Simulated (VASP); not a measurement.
# NiS (P6_3/mmc) in VASP: single point with r2SCAN

Aim: the single point of NiS with r2SCAN.

Everything below comes from runs of VASP 6.6.1. Logs are shortened: lines on timing, memory, paths and dates and some standing lists are left out, and cuts for length are marked.

### Step 1. The cell of the first run

The structure is hexagonal, space group P6_3/mmc (No. 194). The conventional cell has a = 3.430 Å, b = 3.430 Å, c = 5.340 Å, α = 90.00°, β = 90.00°, γ = 120.00°. Within 3.2 Å of S (site symmetry -6m2) lie 6 Ni at 2.39 Å. Ni (site symmetry -3m) has 6 S at 2.39 Å and 2 Ni at 2.67 Å within 3.2 Å.

### Step 2. Single point, r2SCAN, collinear spin, ferromagnetic start

The input, POSCAR:

```
NiS
1.0
    3.4300012400      0.0000000000      0.0000000000
   -1.7150006200      2.9704682100      0.0000000000
    0.0000000000      0.0000000000      5.3400000000
S Ni
2 2
Direct
    0.3333333300      0.6666666700      0.2500000000
    0.6666666700      0.3333333300      0.7500000000
    0.0000000000      0.0000000000      0.0000000000
    0.0000000000      0.0000000000      0.5000000000
```

The input, INCAR.step1:

```
SYSTEM = NiS
PREC = Accurate
ENCUT = 520
ISMEAR = 0
SIGMA = 0.03
LREAL = .FALSE.
LASPH = .TRUE.
NELM = 150
ISPIN = 2
MAGMOM = 0 0 2 2
LMAXMIX = 4
NBANDS = 28
GGA = PE
ALGO = Normal
EDIFF = 1E-4
LWAVE = .TRUE.
LCHARG = .FALSE.
```

The input, INCAR.step2:

```
SYSTEM = NiS
PREC = Accurate
ENCUT = 520
EDIFF = 1E-6
ISMEAR = 0
SIGMA = 0.03
LREAL = .FALSE.
LASPH = .TRUE.
NELM = 150
ALGO = Normal
ISIF = 2
LWAVE = .FALSE.
LCHARG = .FALSE.
ISPIN = 2
MAGMOM = 0 0 2 2
LORBIT = 11
LMAXMIX = 4
METAGGA = R2SCAN
LMIXTAU = .TRUE.
NBANDS = 28
ISTART = 1
```

The input, KPOINTS:

```
Automatic mesh
0
G
  7 7 4
  0 0 0
```

Potentials or basis: VASP PAW PBE potentials, release 64 (S, Ni).

Command:

```console
$ cat potpaw_PBE.64/S/POTCAR potpaw_PBE.64/Ni/POTCAR > POTCAR
$ cp INCAR.step1 INCAR
$ mpirun -np 1 vasp_std > vasp.out
$ cp INCAR.step2 INCAR
$ mpirun -np 1 vasp_std > vasp.out
```

OUTCAR:

```text
SYSTEM = NiS
   PREC = Accurate
   ENCUT = 520
   EDIFF = 1E-6
   ISMEAR = 0
   LREAL = .FALSE.
   LASPH = .TRUE.
   NELM = 150
   ISIF = 2
   ISPIN = 2
   LORBIT = 11
   METAGGA = R2SCAN
   ISTART = 1

 ion  position               nearest neighbor table
   1  0.333  0.667  0.250-   3 2.39   4 2.39   3 2.39   4 2.39   3 2.39   4 2.39
   2  0.667  0.333  0.750-   3 2.39   4 2.39   3 2.39   4 2.39   3 2.39   4 2.39
   3  0.000  0.000  0.000-   1 2.39   2 2.39   2 2.39   1 2.39   2 2.39   1 2.39   4 2.67   4 2.67

   4  0.000  0.000  0.500-   1 2.39   2 2.39   2 2.39   1 2.39   2 2.39   1 2.39   3 2.67   3 2.67

  LATTYP: Found a hexagonal cell.
 ALAT       =     3.4300012400
 C/A-ratio  =     1.5568507491

  Lattice vectors:

 A1 = (   3.4300012400,   0.0000000000,   0.0000000000)
 A2 = (  -1.7150006200,   2.9704682100,   0.0000000000)
 A3 = (   0.0000000000,   0.0000000000,   5.3400000000)

Analysis of symmetry for initial positions (statically):
=====================================================================
 Subroutine PRICEL returns:
 Original cell was already a primitive cell.

 Routine SETGRP: Setting up the symmetry group for a
 hexagonal supercell.

 Subroutine GETGRP returns: Found 24 space group operations
 (whereof 12 operations were pure point group operations)
 out of a pool of 24 trial point group operations.

The static configuration has the point symmetry D_3d.
 The point group associated with its full space group is D_6h.

Analysis of symmetry for dynamics (positions and initial velocities):
=====================================================================
 Subroutine PRICEL returns:
 Original cell was already a primitive cell.

 Routine SETGRP: Setting up the symmetry group for a
 hexagonal supercell.

 Subroutine GETGRP returns: Found 24 space group operations
 (whereof 12 operations were pure point group operations)
 out of a pool of 24 trial point group operations.

The dynamic configuration has the point symmetry D_3d.
 The point group associated with its full space group is D_6h.

Analysis of structural, dynamic, and magnetic symmetry:
=====================================================================
 Subroutine PRICEL returns:
 Original cell was already a primitive cell.

 Routine SETGRP: Setting up the symmetry group for a
 hexagonal supercell.

 Subroutine GETGRP returns: Found 24 space group operations
 (whereof 12 operations were pure point group operations)
 out of a pool of 24 trial point group operations.

The overall configuration has the point symmetry D_3d.
 The point group associated with its full space group is D_6h.

 Subroutine INISYM returns: Found 24 space group operations
 (whereof 12 operations are pure point group operations),
 and found     1 'primitive' translations

----------------------------------------------------------------------------------------

                                     Primitive cell

  volume of cell :      54.4077

  direct lattice vectors                    reciprocal lattice vectors
     3.430001240  0.000000000  0.000000000     0.291545084  0.168323633  0.000000000
    -1.715000620  2.970468210  0.000000000     0.000000000  0.336647265  0.000000000
     0.000000000  0.000000000  5.340000000     0.000000000  0.000000000  0.187265918

  length of vectors
     3.430001240  3.430001241  5.340000000     0.336647266  0.336647265  0.187265918

  position of ions in fractional coordinates (direct lattice)
     0.333333330  0.666666670  0.250000000
     0.666666670  0.333333330  0.750000000
     0.000000000  0.000000000  0.000000000
     0.000000000  0.000000000  0.500000000

  ion indices of the primitive-cell ions
   primitive index   ion index
                 1           1
                 2           2
                 3           3
                 4           4

----------------------------------------------------------------------------------------

 KPOINTS: Automatic mesh

Automatic generation of k-mesh.
 Grid dimensions read from file:
 generate k-points for:    7    7    4

 Generating k-lattice:

  Cartesian coordinates                     Fractional coordinates (reciprocal lattice)
     0.041649298  0.024046233  0.000000000     0.142857143 -0.000000000  0.000000000
     0.000000000  0.048092466  0.000000000     0.000000000  0.142857143  0.000000000
     0.000000000  0.000000000  0.046816479     0.000000000  0.000000000  0.250000000

  Length of vectors
     0.048092467  0.048092466  0.046816479

  Shift w.r.t. Gamma in fractional coordinates (k-lattice)
     0.000000000  0.000000000  0.000000000

 Subroutine IBZKPT returns following result:
 ===========================================

 Found     24 irreducible k-points:

 Following reciprocal coordinates:
            Coordinates               Weight
  0.000000  0.000000  0.000000      1.000000
  0.142857  0.000000  0.000000      6.000000
  0.285714  0.000000  0.000000      6.000000
  0.428571  0.000000  0.000000      6.000000
  0.142857  0.142857  0.000000      6.000000
  0.285714  0.142857  0.000000     12.000000
[... 16 lines left out ...]
  0.428571  0.142857  0.500000      6.000000
  0.285714  0.285714  0.500000      6.000000
   k-points           NKPTS =     24   k-points in BZ     NKDIM =     24   number of bands    NBANDS=     28
   number of dos      NEDOS =    301   number of ions     NIONS =      4
   total plane-waves  NPLWV =  31360
   dimension x,y,z NGX =    28 NGY =   28 NGZ =   40
   dimension x,y,z NGXF=    56 NGYF=   56 NGZF=   80
   ions per type =               2   2
   NGX,Y,Z   is equivalent  to a cutoff of  13.57, 13.57, 12.45 a.u.
   NGXF,Y,Z  is equivalent  to a cutoff of  27.14, 27.14, 24.91 a.u.
 SYSTEM =  NiS
   PREC   = accura    normal or accurate (medium, high low for compatibility)
   ISTART =      1    job   : 0-new  1-cont  2-samecut
   ICHARG =      0    charge: 1-file 2-atom 10-const
   ISPIN  =      2    spin polarized calculation?
   LNONCOLLINEAR =      F non collinear calculations
   LSORBIT =      F    spin-orbit coupling
   LASPH  =      T    aspherical Exc in radial PAW
   ENCUT  =  520.0 eV  38.22 Ry    6.18 a.u.   6.38  6.38  9.93*2*pi/ulx,y,z
   NELM   =    150;   NELMIN=  2; NELMDL=  0     # of ELM steps
   EDIFF  = 0.1E-05   stopping-criterion for ELM
   LREAL  =      F    real-space projection
   EDIFFG = 0.1E-04   stopping-criterion for IOM
   NSW    =      0    number of steps for IOM
   IBRION =     -1    ionic relax: 0-MD 1-quasi-New 2-CG
   NFREE  =      0    steps in history (QN), initial steepest desc. (CG)
   ISIF   =      2    stress and relaxation
   ISYM   =      2    0-nonsym 1-usesym 2-fastsym
   POTIM  = 0.5000    time-step for ionic-motion
   TEBEG  =    0.0;   TEEND  =   0.0 temperature during run
   PSTRESS=    0.0 pullay stress
   NELECT =      32.0000    total number of electrons
   NUPDOWN=      -1.0000    fix difference up-down
   EMIN   =  10.00;   EMAX   =-10.00  energy-range for DOS
   EFERMI =   0.00;   METHOD = LEGACY
   ISMEAR =     0;   SIGMA  =   0.03  broadening in eV -4-tet -1-fermi 0-gaus
   EFERMI_NEDOS =   21; number of points for ismear=-14 and -15
   IALGO  =     38    algorithm
   IMIX   =      4    mixing-type and parameters
     AMIX     =   0.40;   BMIX     =  1.00
     AMIX_MAG =   1.60;   BMIX_MAG =  1.00
  volume/ion in A,a.u.               =      13.60        91.79
  Fermi-wavevector in a.u.,A,eV,Ry     =   1.371633  2.592011 25.597699  1.881378
  Thomas-Fermi vector in A             =   2.497313
   LORBIT       =     11    0 simple, 1 ext, 2 COOP (PROOUT), +10 PAW based schemes
   METAGGA = R2SCAN    functional components
   LHFCALC =     F    Hartree Fock is set to
   AEXX    =    0.0000 exact exchange contribution
   IVDW    =     0    specifies the selected vdW correction
   LEPSILON=     F    determine dielectric tensor
   LRPA    =     F    only Hartree local field effects (RPA)
 spin polarized calculation
 Gauss-broadening in eV      SIGMA  =   0.03
  energy-cutoff  :      520.00
  volume of cell :       54.41
 maximum number of plane-waves:      1484
 NGX is ok and might be reduce to    28
   NGX = 13   NGY = 13   NGZ = 19

 number of electron      31.9999987 magnetization       0.0394319

 Free energy of the ion-electron system (eV)
  ---------------------------------------------------
  ext. energy  EPLUGINS =         0.00000000
  ---------------------------------------------------
  free energy    TOTEN  =       -41.32043947 eV

  energy without entropy =      -41.31904520  energy(sigma->0) =      -41.31974234

 E-fermi :   8.3895     XC(G=0): -12.4360

 val. band max:        8.3828796524   @ k =   0.1429   0.0000   0.5000
 cond. band min:       8.3903379442   @ k =   0.2857   0.2857   0.0000
 fundamental gap:      0.0074582919
 Fermi energy:         8.3895096844

 spin component 1

 k-point     1 :       0.0000    0.0000    0.0000
  band No.  band energies     occupation
      1      -7.9944      1.00000
      2      -5.6957      1.00000
      3       0.4631      1.00000
      4       3.5109      1.00000
      5       3.5109      1.00000
      6       5.1406      1.00000
[... 20 lines left out ...]
     27      19.7269      0.00000
[... 690 lines left out ...]
      5       2.5282      1.00000
      6       2.5282      1.00000
[... 20 lines left out ...]
     27      22.4881      0.00000
     28      22.4881      0.00000
 Fermi energy:         8.3895096844

 spin component 2

 k-point     1 :       0.0000    0.0000    0.0000
  band No.  band energies     occupation
      1      -7.9910      1.00000
      2      -5.6907      1.00000
      3       0.4628      1.00000
      4       3.5283      1.00000
      5       3.5283      1.00000
      6       5.1472      1.00000
[... 20 lines left out ...]
     27      19.7287      0.00000
[... 691 lines left out ...]
      6       2.5323      1.00000
[... 20 lines left out ...]
     27      22.4901      0.00000
     28      22.4901      0.00000

------------------------ aborting loop because EDIFF is reached ----------------------------------------

  FORCE on cell =-STRESS in cart. coord.  units (eV):
  Direction    XX          YY          ZZ          XY          YZ          ZX
  --------------------------------------------------------------------------------------
  -------------------------------------------------------------------------------------
  Total       -1.3480048     -1.3480048     -1.9304268      0.0000000      0.0000000      0.0000000
  in kB      -39.6955265    -39.6955265    -56.8464676      0.0000000      0.0000000      0.0000000
  external PRESSURE =     -45.4125069 kB  Pullay stress =       0.0000000 kB

 VOLUME and BASIS-vectors are now :
 -----------------------------------------------------------------------------
  energy-cutoff  :      520.00
  volume of cell :       54.41
      direct lattice vectors                 reciprocal lattice vectors
     3.430001240  0.000000000  0.000000000     0.291545084  0.168323633  0.000000000
    -1.715000620  2.970468210  0.000000000     0.000000000  0.336647265  0.000000000
     0.000000000  0.000000000  5.340000000     0.000000000  0.000000000  0.187265918

 POSITION                                       TOTAL-FORCE (eV/Angst)
 -----------------------------------------------------------------------------------
     -0.00000      1.98031      1.33500        -0.000000      0.000000      0.000000
      1.71500      0.99016      4.00500         0.000000     -0.000000      0.000000
      0.00000      0.00000      0.00000         0.000000      0.000000      0.000000
      0.00000      0.00000      2.67000         0.000000      0.000000      0.000000
 -----------------------------------------------------------------------------------
    total drift:                               -0.000004      0.000002      0.000000

  FREE ENERGIE OF THE ION-ELECTRON SYSTEM (eV)
  ---------------------------------------------------
  free  energy   TOTEN  =       -41.3204394678 eV

  energy  without entropy=      -41.3190452032  energy(sigma->0) =      -41.31974234

 total charge

# of ion       s       p       d       tot
------------------------------------------
    1        1.341   2.329   0.000   3.670
    2        1.341   2.329   0.000   3.670
    3        0.378   0.452   8.420   9.249
    4        0.378   0.452   8.420   9.249
--------------------------------------------------
tot          3.438   5.560  16.841  25.839

 magnetization (x)

# of ion       s       p       d       tot
------------------------------------------
    1        0.001   0.002   0.000   0.003
    2        0.001   0.002   0.000   0.003
    3        0.000   0.000   0.017   0.018
    4        0.000   0.000   0.017   0.018
--------------------------------------------------
tot          0.002   0.004   0.035   0.040
```

Run time: 3.4 min. Hardware: 1 thread of Intel Xeon Platinum 8259CL at 2.50GHz (Skylake/Cascade Lake), shared host; peak memory 0.23 GiB.

What came out:

```yaml
Free_energy: -41.3204 eV
Pressure: -4.5 GPa
Band_gap_on_the_k_mesh: zero (filled and empty bands overlap)
Net_moment: 0.04 μB per cell
Valence_electrons_inside_the_program's_atomic_spheres: S 3.67; Ni 9.25
```

Caveat: the starting moments collapsed, and a magnetic state may lie lower; the PAW data sets were made with another functional, which shifts forces and pressure a little. With open d or f shells a metallic result of r2SCAN can be an artefact of self-interaction; +U or a hybrid may open a gap.
